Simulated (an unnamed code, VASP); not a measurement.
**One calculation of Li4B4H15 (a cell with a defect), two programs**

```
Li B H
1.0
     5.64320    0.00000    0.00000
     0.00000   -5.64320    0.00000
     0.00000    0.00000   -5.64320
Li B H
4 4 15
Direct
  0.42710 0.07290 0.49342
  0.88727 0.61273 0.61273
  0.00658 0.07290 0.07290
  0.42710 0.49342 0.07290
  0.46712 0.03288 0.03288
  0.02402 0.47598 0.95201
  0.02402 0.95201 0.47598
  0.54799 0.47598 0.47598
  0.86927 0.63073 0.96368
  0.86927 0.96368 0.63073
  0.53632 0.63073 0.63073
  0.30532 0.93220 0.93220
  0.94522 0.30787 0.83867
  0.94522 0.83867 0.30787
  0.34526 0.42230 0.42230
  0.56780 0.93220 0.19468
  0.07770 0.42230 0.15474
  0.19213 0.83867 0.55478
  0.66133 0.30787 0.55478
  0.56780 0.19468 0.93220
  0.19213 0.55478 0.83867
  0.07770 0.15474 0.42230
  0.66133 0.55478 0.30787
```

Change from the starting cell: H vacancy, atoms relaxed.

Alike in both runs: functional PBEsol; k mesh 4 × 4 × 4; occupations gaussian, width 0.05 eV; no spin polarisation.

The unnamed code relaxed the structure, and its values are those at the end. VASP's run is a single point on that final structure, the one shown.

|  | VASP | unnamed code |
| --- | --- | --- |
| version | VASP 6.6.1 | unnamed code |
| potentials or method | VASP PAW PBE potentials, release 64 (Li_sv, B, H) | scalar-relativistic, plane waves, PAW |
| plane-wave cutoff (eV) | 520 | 420 |
| valence electrons in the cell | 39 | 39 |

|  | VASP | unnamed code | unnamed code less VASP |
| --- | --- | --- | --- |
| gap on the k mesh at the Fermi level (eV) | none | none | - |
| rms of the force components (eV/Å) | 0.008 | 0.003 | -0.0049 |

A gap of «none» marks a metal or a gap that the smearing closes. The unnamed code warned: «stress_scf_threshold_loose».

Caveats: the PAW data sets were made with another functional, which shifts forces and pressure a little (VASP).

Time and hardware:

- unnamed code: 46 s of wall time on 4 threads of an Arm Neoverse V2, started by `dft run input.yaml --threads 4 --pin off --max-ram 9216MiB --backend cpu --events-out ev --progress --plain --runs-dir out`.

Each run was timed once on a host shared with other jobs, which can slow it. The unnamed code's time covers its whole relaxation, of 21 steps. The unnamed code was a development build. These times show the scale of the cost.
